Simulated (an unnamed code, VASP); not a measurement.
# WS2 in two plane-wave programs

Aim: how closely do two programs agree when they are given the same cell, functional and k mesh? Of the first pair: The structure shown is the start of the unnamed-code relaxation below; VASP solves that cell, so the two are compared at the walk's first step.

Main program and level: unnamed code; plane waves, with VASP 6.6.1 beside it; PBE with D3(BJ).

### Step 1. The starting structure

The cell holds 6 atoms: 4 S and 2 W. Cell: a = 3.153 Å, b = 3.153 Å, c = 25.304 Å, α = 90.0°, β = 90.0°, γ = 120.0°. It derives from WS2. Vacuum lies along c.

Structure file:

```cif
data_structure
_symmetry_space_group_name_H-M 'P 1'
_symmetry_Int_Tables_number 1
_cell_length_a 3.1532
_cell_length_b 3.1532
_cell_length_c 25.3039
_cell_angle_alpha 90.000
_cell_angle_beta 90.000
_cell_angle_gamma 120.000
_cell_volume 217.88
loop_
_atom_site_label
_atom_site_type_symbol
_atom_site_fract_x
_atom_site_fract_y
_atom_site_fract_z
_atom_site_occupancy
S1 S 0.33333 0.66667 0.68384 1
S2 S 0.33333 0.66667 0.55966 1
S3 S 0.66667 0.33333 0.44034 1
S4 S 0.66667 0.33333 0.31616 1
W5 W 0.66667 0.33333 0.62175 1
W6 W 0.33333 0.66667 0.37825 1
```

### Step 2. The unnamed code: relaxation, PBE with D3(BJ)

The unnamed code runs on its default PAW (the set named soft_2) files.

The two programs are compared at the cell with which this relaxation starts, whose forces are those of its first step.

Contents of input.yaml:

```yaml
crystal:
  lattice:
    - [3.1532, 0.0, 0.0]
    - [-1.5766, 2.730751303, 0.0]
    - [0.0, 0.0, 25.303865]
  atoms:
    - { symbol: S, position: [0.333333333, 0.666666667, 0.683842765] }
    - { symbol: W, position: [0.666666667, 0.333333333, 0.621750175] }
    - { symbol: S, position: [0.333333333, 0.666666667, 0.559657586] }
    - { symbol: S, position: [0.666666667, 0.333333333, 0.440342414] }
    - { symbol: W, position: [0.333333333, 0.666666667, 0.378249825] }
    - { symbol: S, position: [0.666666667, 0.333333333, 0.316157235] }
kpoints:
  mp_grid: { grid: [12, 12, 1] }
scf:
  occupations: { method: fermi_dirac, width: 0.02 }
  n_extra_bands: 8
hamiltonian:
  xc: pbe
  pseudopotentials: { kind: paw }
  dispersion: d3bj
output:
  forces: true
  write_potential: true
  volumetric_format: []
relax:
  f_tol: 0.01
  max_steps: 40
  cell: { fix: [c, alpha, beta] }
```

On the command line:

```
dft run input.yaml --threads 4 --pin off --max-ram 8192MiB --backend cpu --events-out ev --progress --plain --runs-dir out
```

Numbers of over 12 decimals in the logs are rounded to 6 here.

The log of the run:

```text
scf.n_extra_bands = 8 over 26 filled bands (N_el = 52.0): the run solves 34 bands
Engine: dft, x86_64-unknown-linux-gnu
Pseudopotentials: kind: paw
Pseudopotential: S, paw, valence charge 6, recommended cutoff 420 eV (normal), S.paw
Pseudopotential: W, paw, valence charge 14, recommended cutoff 420 eV (normal), W.paw
Functional definition: PBE
  parameter kappa = 0.804
  parameter beta = 0.066725
  exchange = pbe_x(kappa = kappa, mu = beta*pi^2/3)
  correlation = pbe_c(beta = beta)
Crystal: 6 atoms, lattice volume = 217.882 Å³
Basis set: ecut = 420 eV, 4213 PW (Γ), exchange–correlation on 48×48×360 points (8 copies of the dense FFT grid, shifted against one another)
Bands: 34, of which v1, the nominal top of the filled ones, is band 26 counted from 1 (25 counted from 0)
Symmetry: 12 space group operations
Space group: P-3m1 (ITA 164), of the structure as read, at distance tolerance 6.0e-5 Å
k-points: 19 of 144
Non-local potential: S, projectors of the file, l = 0: 2, l = 1: 2, l = 2: 2
Non-local potential: W, projectors of the file, l = 0: 3, l = 1: 2, l = 2: 2, l = 3: 1
PAW form: soft (Blöchl's): semilocal exchange-correlation on the pseudo side does not see the compensation charge
PAW one-centre angular grid: S, 110 points (default); XC on 64 Gauss nodes
PAW one-centre angular grid: W, 590 points (default); XC on 64 Gauss nodes
Initial density: superposition of atomic densities (neutral atoms: chi_scale 0, normalization atom), corrected by the library's trained network
Initial wavefunctions: pseudopotential atomic-orbital guess
Functional: x = pbe(κ = 0.804, μ = 0.219515), c = pbe(β = 0.066725)
SCF iter   1: F=—  HF=-24384.996479 eV  |F-HF|=—  |Δ(HF+E_count)|=         —  Δρ=3.92e-3  dr2=4.60e-2  ethr=1.77e-3  ⟨swp⟩=10.3  Hψ=3677  notcnv=0
preconditioner: auto → none  [insulator: Δε(μ)=1.404 eV  Ē_g=8.819 eV  σ=0.020 eV  W_gap=1.00  n_scr=16 (ndim 8)  ℏωp=15.1 eV  f_vac=0.502  D(μ)=0.00/eV (n_scr^D=0)  ε∞_Penn≈3.9]
SCF iter   2: F=—  HF=-24385.040772 eV  |F-HF|=—  |Δ(HF+E_count)|=   4.43e-2  Δρ=4.67e-3  dr2=4.07e-1  ethr=8.85e-5  ⟨swp⟩=4.6  Hψ=1742  notcnv=0  defer=47
SCF iter   3: F=—  HF=-24385.004861 eV  |F-HF|=—  |Δ(HF+E_count)|=   3.59e-2  Δρ=2.07e-3  dr2=5.31e-2  ethr=8.85e-5  ⟨swp⟩=4.4  Hψ=1403  notcnv=0  defer=45
SCF iter   4: F=—  HF=-24385.001686 eV  |F-HF|=—  |Δ(HF+E_count)|=   3.18e-3  Δρ=1.42e-3  dr2=5.03e-3  ethr=8.85e-5  ⟨swp⟩=2.8  Hψ=923  notcnv=0  defer=45
SCF iter   5: F=—  HF=-24385.003313 eV  |F-HF|=—  |Δ(HF+E_count)|=   1.63e-3  Δρ=5.01e-4  dr2=1.55e-4  ethr=9.68e-6  ⟨swp⟩=2.1  Hψ=910  notcnv=0  defer=45
SCF iter   6: F=—  HF=-24385.003674 eV  |F-HF|=—  |Δ(HF+E_count)|=   3.61e-4  Δρ=1.20e-4  dr2=1.33e-5  ethr=2.99e-7  ⟨swp⟩=2.4  Hψ=1123  notcnv=0  defer=45
SCF iter   7: F=—  HF=-24385.003652 eV  |F-HF|=—  |Δ(HF+E_count)|=   2.19e-5  Δρ=1.56e-5  dr2=7.18e-7  ethr=2.57e-8  ⟨swp⟩=2.3  Hψ=1058  notcnv=0  defer=45
SCF iter   8: F=-24385.003653 eV  HF=-24385.003653 eV  |F-HF|=5.55e-8  |Δ(HF+E_count)|=   2.24e-7  Δρ=3.46e-6  dr2=1.42e-8  ethr=1.92e-10  ⟨swp⟩=10.0  Hψ=5376  notcnv=0
SCF 1 converged in 8 iterations: F = -24385.003653 eV  dr2 = 1.42e-8
  greatest PAW one-centre occupation: 1.000 electrons in one spin orbital (limit 2), on the W atom at site 4 (counted from 0), in its partial waves of l = 0
relax step   1: F+E_penalty+E_count = -24385.00365272 eV  Δ(F+E_penalty+E_count) = +0.000e0 eV  max|allowed force component| = 1.336e-1 eV/Å  Δτ_max = 0.0000 Å  P = +0.374 GPa  Ω = 217.882 Å³  fix = [c, alpha, beta]  reactions: c +0.410 GPa  (8 SCF iters, dr2 threshold 1.00e-7 eV, accepted)
[...]
relax step   4: F+E_penalty+E_count = -24385.00697773 eV  Δ(F+E_penalty+E_count) = -2.329e-4 eV  max|allowed force component| = 9.074e-3 eV/Å  Δτ_max = 0.0109 Å  P = -0.037 GPa  Ω = 218.408 Å³  energy of the carried Pulay correction = -4.627e-5 eV  fix = [c, alpha, beta]  reactions: c -0.061 GPa  (9 SCF iters, dr2 threshold 9.89e-9 eV, accepted)
[...]
relax step   5: F+E_penalty+E_count = -24385.00702898 eV  Δ(F+E_penalty+E_count) = -5.126e-5 eV  max|allowed force component| = 9.088e-3 eV/Å  Δτ_max = 0.0000 Å  P = -0.037 GPa  Ω = 218.408 Å³  fix = [c, alpha, beta]  reactions: c -0.061 GPa  stress off target by 2.53e-2 GPa on what of the cell is left free  SCF on the basis re-selected at this cell (its energy is not comparable with the rows above)  (6 SCF iters)
basis re-selected at this cell: Δ(F+E_penalty+E_count) = -5.126e-5 eV, ΔP = -0.000 GPa vs the last step (what re-selecting the basis moved, of the pressure what is left beyond the Pulay correction that the steps carried, after the strain that the cell walked since its last selection, with what the two solves' SCF thresholds leave and, on support functions, any second-order correction that the steps lacked; it is no m [...]
WARN: The output density's exchange-correlation potential varies sharply where the density is thin. Do not read a vacuum level from v_tot or v_xc, or from such a field of the output density. On a cell that repeats whose density bears no net charge and no dipole along the vacuum's axis use v_es (v_loc + v_h of the components); under efield.dipole_correction with no amplitude use v_es + v_field, which holds any externa [...]
SCF converged after 6 iterations
Free energy (F): -24385.007029 eV
Harris-Foulkes:  -24385.007029 eV  (|F-HF|=1.09e-11)
Internal energy: -24385.007029 eV  (E = F + TS)
E sigma→0 (E₀):  -24385.007029 eV
Fermi energy:    3.568802 eV
--- Per-component energies (eV) ---
  E_band       = -819.478783
  E_kinetic    = 1333.483252
  E_local      = -39762.430051  (includes V_loc(G=0)·N_el)
  E_nonlocal   = 114.693327
  E_hartree    = 19297.779831
  E_xc         = -924.690964
  E_vxc        = -830.568055  (∫ρ·V_xc dr)
  E_paw        = -19526.288037  (= ΣΔE_a)
  E_vpaw       = -270.217144  (= ΣTr[D̂ρ^β])
  E_aug_tail   = -0.000125  (compensation charges beyond the density's cutoff)
  E_ewald      = 15084.663221
  E_disp       = -2.217482  (pairwise vdW)
  E_smearing   = -0.000000  (= −TS)
  E_closure    = 0.000000  (closes the sum)
  Σ components = -24385.007029   (vs F -24385.007029, Δ=0.00e0)
--- Forces (eV/Å), atoms counted from 1 ---
  atom   1  S     -0.00000000     0.00000000    -0.00908813
  atom   2  W     -0.00000000    -0.00000000    -0.00046842
  atom   3  S      0.00000000     0.00000000     0.00626540
  atom   4  S      0.00000000    -0.00000000    -0.00626540
  atom   5  W      0.00000000     0.00000000     0.00046842
  atom   6  S      0.00000000    -0.00000000     0.00908813
  max |Σ_I F_I| component: 2.31e-18 eV/Å
--- Stress (GPa, compression-positive) ---
       -0.025282      -0.000000       0.000000
        0.000000      -0.025282      -0.000000
        0.000000      -0.000000      -0.060886
  P = ⅓ Tr σ = -0.0371 GPa (-0.371 kbar)
--- Band table (eV; the first three rows and the last of 19) ---
  k-point 0: bands = [... 22 lower, 0.9380, 0.9380, 2.1629, 2.9071, 5.4116, 5.4116, 5.4290, 5.4290, ... 4 higher]
  k-point 1: bands = [... 22 lower, 0.9792, 1.2840, 2.1446, 2.7414, 5.2786, 5.3119, 5.3254, 5.3824, ... 4 higher]
  k-point 2: bands = [... 22 lower, 0.8937, 1.2909, 1.9871, 2.2289, 4.7580, 5.0525, 5.1559, 5.2956, ... 4 higher]
  k-point 18: bands = [... 22 lower, 0.0928, 0.0928, 2.4215, 2.5402, 4.4205, 4.4205, 5.4144, 6.0834, ... 4 higher]
--- Relaxed structure (4 steps of the walk, 3 accepted, 1 SCFs on fresh bases) ---
  F+E_penalty+E_count = -24385.00702898 eV   max|allowed force component| = 9.088e-3 eV/Å   (the final SCF, on the basis selected at the relaxed cell)
  cell:  # Å, volume = 218.4079 Å³
    - [3.157006, 0, 0]
    - [-1.578503, 2.734048, 0]
    - [0, 0, 25.303865]
  atoms:
    - { symbol: S, position: [0.333333, 0.666667, 0.682668] }
    - { symbol: W, position: [0.666667, 0.333333, 0.620350] }
    - { symbol: S, position: [0.333333, 0.666667, 0.558106] }
    - { symbol: S, position: [0.666667, 0.333333, 0.441894] }
    - { symbol: W, position: [0.333333, 0.666667, 0.379650] }
    - { symbol: S, position: [0.666667, 0.333333, 0.317332] }
```

It took 12 s on 4 threads of AMD EPYC 7R43 (Zen 3), shared host; peak memory 0.67 GiB.

The column dr2 measures how far the density is from self-consistency, as an energy; F and HF (Harris–Foulkes) agree once it is small.

### Step 3. VASP: single point, PBE with D3(BJ), start cell, pair 1

The same cell, functional, mesh and smearing now go to VASP, with its own data sets.

Lines of VASP's logs that name or quote its potential files are left out.

Contents of INCAR:

```
SYSTEM = WS2
PREC = Accurate
ENCUT = 520
EDIFF = 1E-06
NELM = 120
ISMEAR = -1
SIGMA = 0.02
LREAL = .FALSE.
ALGO = Normal
GGA = PE
IVDW = 12
NBANDS = 24
LASPH = .TRUE.
LORBIT = 11
LWAVE = .FALSE.
LCHARG = .FALSE.
ISIF = 2
GGA_COMPAT = .FALSE.
EFERMI = MIDGAP
KPAR = 2
```

Contents of POSCAR:

```
WS2
1.0
    3.1532000000      0.0000000000      0.0000000000
   -1.5766000000      2.7307510000      0.0000000000
    0.0000000000      0.0000000000     25.3038650000
S W
4 2
Direct
    0.3333333944      0.6666667887      0.6838427647
    0.3333333944      0.6666667887      0.5596575859
    0.6666666056      0.3333332113      0.4403424141
    0.6666666056      0.3333332113      0.3161572353
    0.6666666056      0.3333332113      0.6217501556
    0.3333333944      0.6666667887      0.3782498444
```

Contents of KPOINTS:

```
Automatic mesh
0
Gamma
12 12 1
0 0 0
```

Potentials, in the order of the species: S and W (PBE family, release 64).

On the command line:

```
mpirun -np 2 vasp_std
```

The log of the run:

```text
[banner, memory and clock lines left out]
running    2 mpi-ranks, on    1 nodes
 distrk:  each k-point on    1 cores,    2 groups
 distr:  one band on    1 cores,    1 groups

 POSCAR found type information on POSCAR S W
 POSCAR found :  2 types and       6 ions
 LDA part: xc-table for (Slater+PW92), standard interpolation
 POSCAR, INCAR and KPOINTS ok, starting setup
 FFT: planning ... GRIDC
 FFT: planning ... GRID_SOFT
 FFT: planning ... GRID
 WAVECAR not read
 entering main loop
       N       E                     dE             d eps       ncg     rms          rms(c)
DAV:   1     0.253864842231E+03    0.25386E+03   -0.14267E+04   912   0.121E+03
DAV:   2    -0.232563973972E+02   -0.27712E+03   -0.26936E+03  1368   0.256E+02
DAV:   3    -0.494928204430E+02   -0.26236E+02   -0.26021E+02  1184   0.834E+01
DAV:   4    -0.501967842198E+02   -0.70396E+00   -0.70179E+00  1288   0.156E+01
DAV:   5    -0.502178776696E+02   -0.21093E-01   -0.21083E-01  1248   0.260E+00    0.401E+01
DAV:   6    -0.478044890848E+02    0.24134E+01   -0.11032E+01  1328   0.165E+01    0.182E+01
DAV:   7    -0.475236334170E+02    0.28086E+00   -0.35610E+00  1224   0.107E+01    0.873E+00
DAV:   8    -0.473873669167E+02    0.13627E+00   -0.47053E-01  1296   0.439E+00    0.137E+00
DAV:   9    -0.473817894897E+02    0.55774E-02   -0.82436E-02  1280   0.153E+00    0.532E-01
DAV:  10    -0.473793799176E+02    0.24096E-02   -0.17620E-02  1312   0.779E-01    0.413E-01
DAV:  11    -0.473791972949E+02    0.18262E-03   -0.25799E-03  1248   0.314E-01    0.107E-01
DAV:  12    -0.473790255578E+02    0.17174E-03   -0.63037E-04  1264   0.149E-01    0.854E-02
DAV:  13    -0.473790231008E+02    0.24569E-05   -0.70131E-05  1240   0.444E-02    0.417E-02
DAV:  14    -0.473791137888E+02   -0.90688E-04   -0.89757E-05  1144   0.406E-02    0.249E-02
DAV:  15    -0.473791303820E+02   -0.16593E-04   -0.10070E-05  1336   0.177E-02    0.241E-02
DAV:  16    -0.473791644647E+02   -0.34083E-04   -0.25199E-06   896   0.928E-03    0.102E-02
DAV:  17    -0.473792233598E+02   -0.58895E-04   -0.26232E-05  1064   0.162E-02    0.165E-02
DAV:  18    -0.473792246142E+02   -0.12544E-05   -0.13731E-06   936   0.536E-03    0.119E-02
DAV:  19    -0.473792427582E+02   -0.18144E-04   -0.13935E-06   784   0.565E-03    0.471E-03
DAV:  20    -0.473792503415E+02   -0.75833E-05   -0.99053E-07   824   0.388E-03    0.816E-03
DAV:  21    -0.473792554264E+02   -0.50850E-05   -0.11644E-07   688   0.160E-03    0.423E-03
DAV:  22    -0.473792648301E+02   -0.94037E-05   -0.46398E-07   760   0.270E-03    0.101E-03
DAV:  23    -0.473792659872E+02   -0.11571E-05   -0.62216E-08   560   0.164E-03    0.171E-03
DAV:  24    -0.473792666296E+02   -0.64245E-06   -0.22161E-08   568   0.709E-04
   1 F= -.49587649E+02 E0= -.49587649E+02  d E =-.167094E-16
```

Parts of OUTCAR (step 3):

```text
ion  position               nearest neighbor table
   1  0.333  0.667  0.684-   5 2.40   5 2.40   5 2.40
   2  0.333  0.667  0.560-   5 2.40   5 2.40   5 2.40
   3  0.667  0.333  0.440-   6 2.40   6 2.40   6 2.40
   4  0.667  0.333  0.316-   6 2.40   6 2.40   6 2.40
   5  0.667  0.333  0.622-   2 2.40   1 2.40   2 2.40   2 2.40   1 2.40   1 2.40
   6  0.333  0.667  0.378-   3 2.40   4 2.40   3 2.40   3 2.40   4 2.40   4 2.40

  LATTYP: Found a hexagonal cell.
 ALAT       =     3.1532000000
 C/A-ratio  =     8.0248208169

 Subroutine GETGRP returns: Found 12 space group operations
 (whereof 12 operations were pure point group operations)

The static configuration has the point symmetry D_3d.

 Found     19 irreducible k-points:

   k-points           NKPTS =     19   k-points in BZ     NKDIM =     19   number of bands    NBANDS=     24

   dimension x,y,z NGX =    24 NGY =   24 NGZ =  192
   dimension x,y,z NGXF=    48 NGYF=   48 NGZF=  384

   ENCUT  =  520.0 eV  38.22 Ry    6.18 a.u.   5.86  5.86 47.05*2*pi/ulx,y,z

   NELECT =      36.0000    total number of electrons

 k-points in reciprocal lattice and weights: Automatic mesh
   0.00000000  0.00000000  0.00000000       0.007
   0.08333333  0.00000000  0.00000000       0.042
   0.16666667  0.00000000  0.00000000       0.042
   0.25000000  0.00000000  0.00000000       0.042
   0.33333333  0.00000000  0.00000000       0.042
   0.41666667  0.00000000  0.00000000       0.042
   0.50000000  0.00000000  0.00000000       0.021
   0.08333333  0.08333333  0.00000000       0.042
   0.16666667  0.08333333  0.00000000       0.083
[...]
0.33333333  0.25000000  0.00000000       0.083
   0.33333333  0.33333333  0.00000000       0.014

 average (electrostatic) potential at core
       1 -91.5602       2 -91.5749       3 -91.5749       4 -91.5602       5 -45.7700
       6 -45.7700

 E-fermi :   0.9858

 k-point     1 :       0.0000    0.0000    0.0000
  band No.  band energies     occupation
    ...
     14      -1.6785      2.00000
     15      -1.6518      2.00000
     16      -1.6518      2.00000
     17      -0.4228      2.00000
     18       0.2660      2.00000
     19       2.8520      0.00000
     20       2.8520      0.00000
     21       2.8669      0.00000
     22       2.8671      0.00000
     23       2.9653      0.00000
    ...

 k-point     2 :       0.0833    0.0000    0.0000
  band No.  band energies     occupation
    ...
     14      -1.8369      2.00000
     15      -1.6046      2.00000
     16      -1.3079      2.00000
     17      -0.4426      2.00000
     18       0.1141      2.00000
     19       2.7161      0.00000
     20       2.7521      0.00000
     21       2.7593      0.00000
     22       2.8189      0.00000
     23       2.8368      0.00000
    ...

 k-point     3 :       0.1667    0.0000    0.0000
  band No.  band energies     occupation
    ...
     14      -2.2678      2.00000
     15      -1.6850      2.00000
     16      -1.3007      2.00000
     17      -0.6047      2.00000
     18      -0.3709      2.00000
     19       2.1904      0.00000
     20       2.4799      0.00000
     21       2.6052      0.00000
     22       2.7255      0.00000
     23       2.7442      0.00000
    ...

 Edisp (eV)   -2.20838

  Total       0.00495     0.00495     0.15836     0.00000     0.00000     0.00000
  in kB       0.03643     0.03643     1.16448     0.00000     0.00000     0.00000
  external pressure =        0.41 kB  Pullay stress =        0.00 kB

  energy-cutoff  :      520.00
  volume of cell :      217.88
      direct lattice vectors                 reciprocal lattice vectors
     3.153200000  0.000000000  0.000000000     0.317138145  0.183099814  0.000000000
    -1.576600000  2.730751000  0.000000000     0.000000000  0.366199628  0.000000000
     0.000000000  0.000000000 25.303865000     0.000000000  0.000000000  0.039519654

 POSITION                                       TOTAL-FORCE (eV/Angst)
 -----------------------------------------------------------------------------------
      0.00000      1.82050     17.30386        -0.000000      0.000000      0.074714
      0.00000      1.82050     14.16150         0.000000     -0.000000     -0.079038
      1.57660      0.91025     11.14237        -0.000000      0.000000      0.079038
      1.57660      0.91025      8.00000         0.000000     -0.000000     -0.074714
      1.57660      0.91025     15.73268         0.000000     -0.000000     -0.037359
      0.00000      1.82050      9.57118         0.000000     -0.000000      0.037359
 -----------------------------------------------------------------------------------
    total drift:                                0.000000     -0.000000      0.000000

  FREE ENERGIE OF THE ION-ELECTRON SYSTEM (eV)
  ---------------------------------------------------
  free  energy   TOTEN  =       -49.5876487065 eV

  energy  without entropy=      -49.5876487065  energy(sigma->0) =      -49.58764871

 total charge
# of ion       s       p       d       tot
------------------------------------------
    1        1.359   2.366   0.000   3.725
    2        1.361   2.365   0.000   3.725
    3        1.361   2.365   0.000   3.725
    4        1.359   2.366   0.000   3.725
    5        0.569   0.722   4.267   5.559
    6        0.569   0.722   4.267   5.559
--------------------------------------------------
tot          6.578  10.906   8.534  26.017

[... 3 further parts left out ...]
```

This run has no spin polarisation, so a moment on W, if there is one, isn't seen. The data set W keeps the semicore shell frozen, which is cheaper and a little less accurate.

(Continued in part 2 of 2.)

[Lines on the potential files, build, host, timing and source positions are cut from VASP's logs without a mark.]

[Logs are printed without paths, hosts, clocks, repeated set-up lines and the standing remarks that a program may print on its own settings, such as how far it seeks lower states.]

[Hosts, paths, dates, database ids (printed as entryN), source tags and the programs' standing remarks are cut or masked in the printed files.]

[VASP runs that did not converge can be left out without a line of their own.]
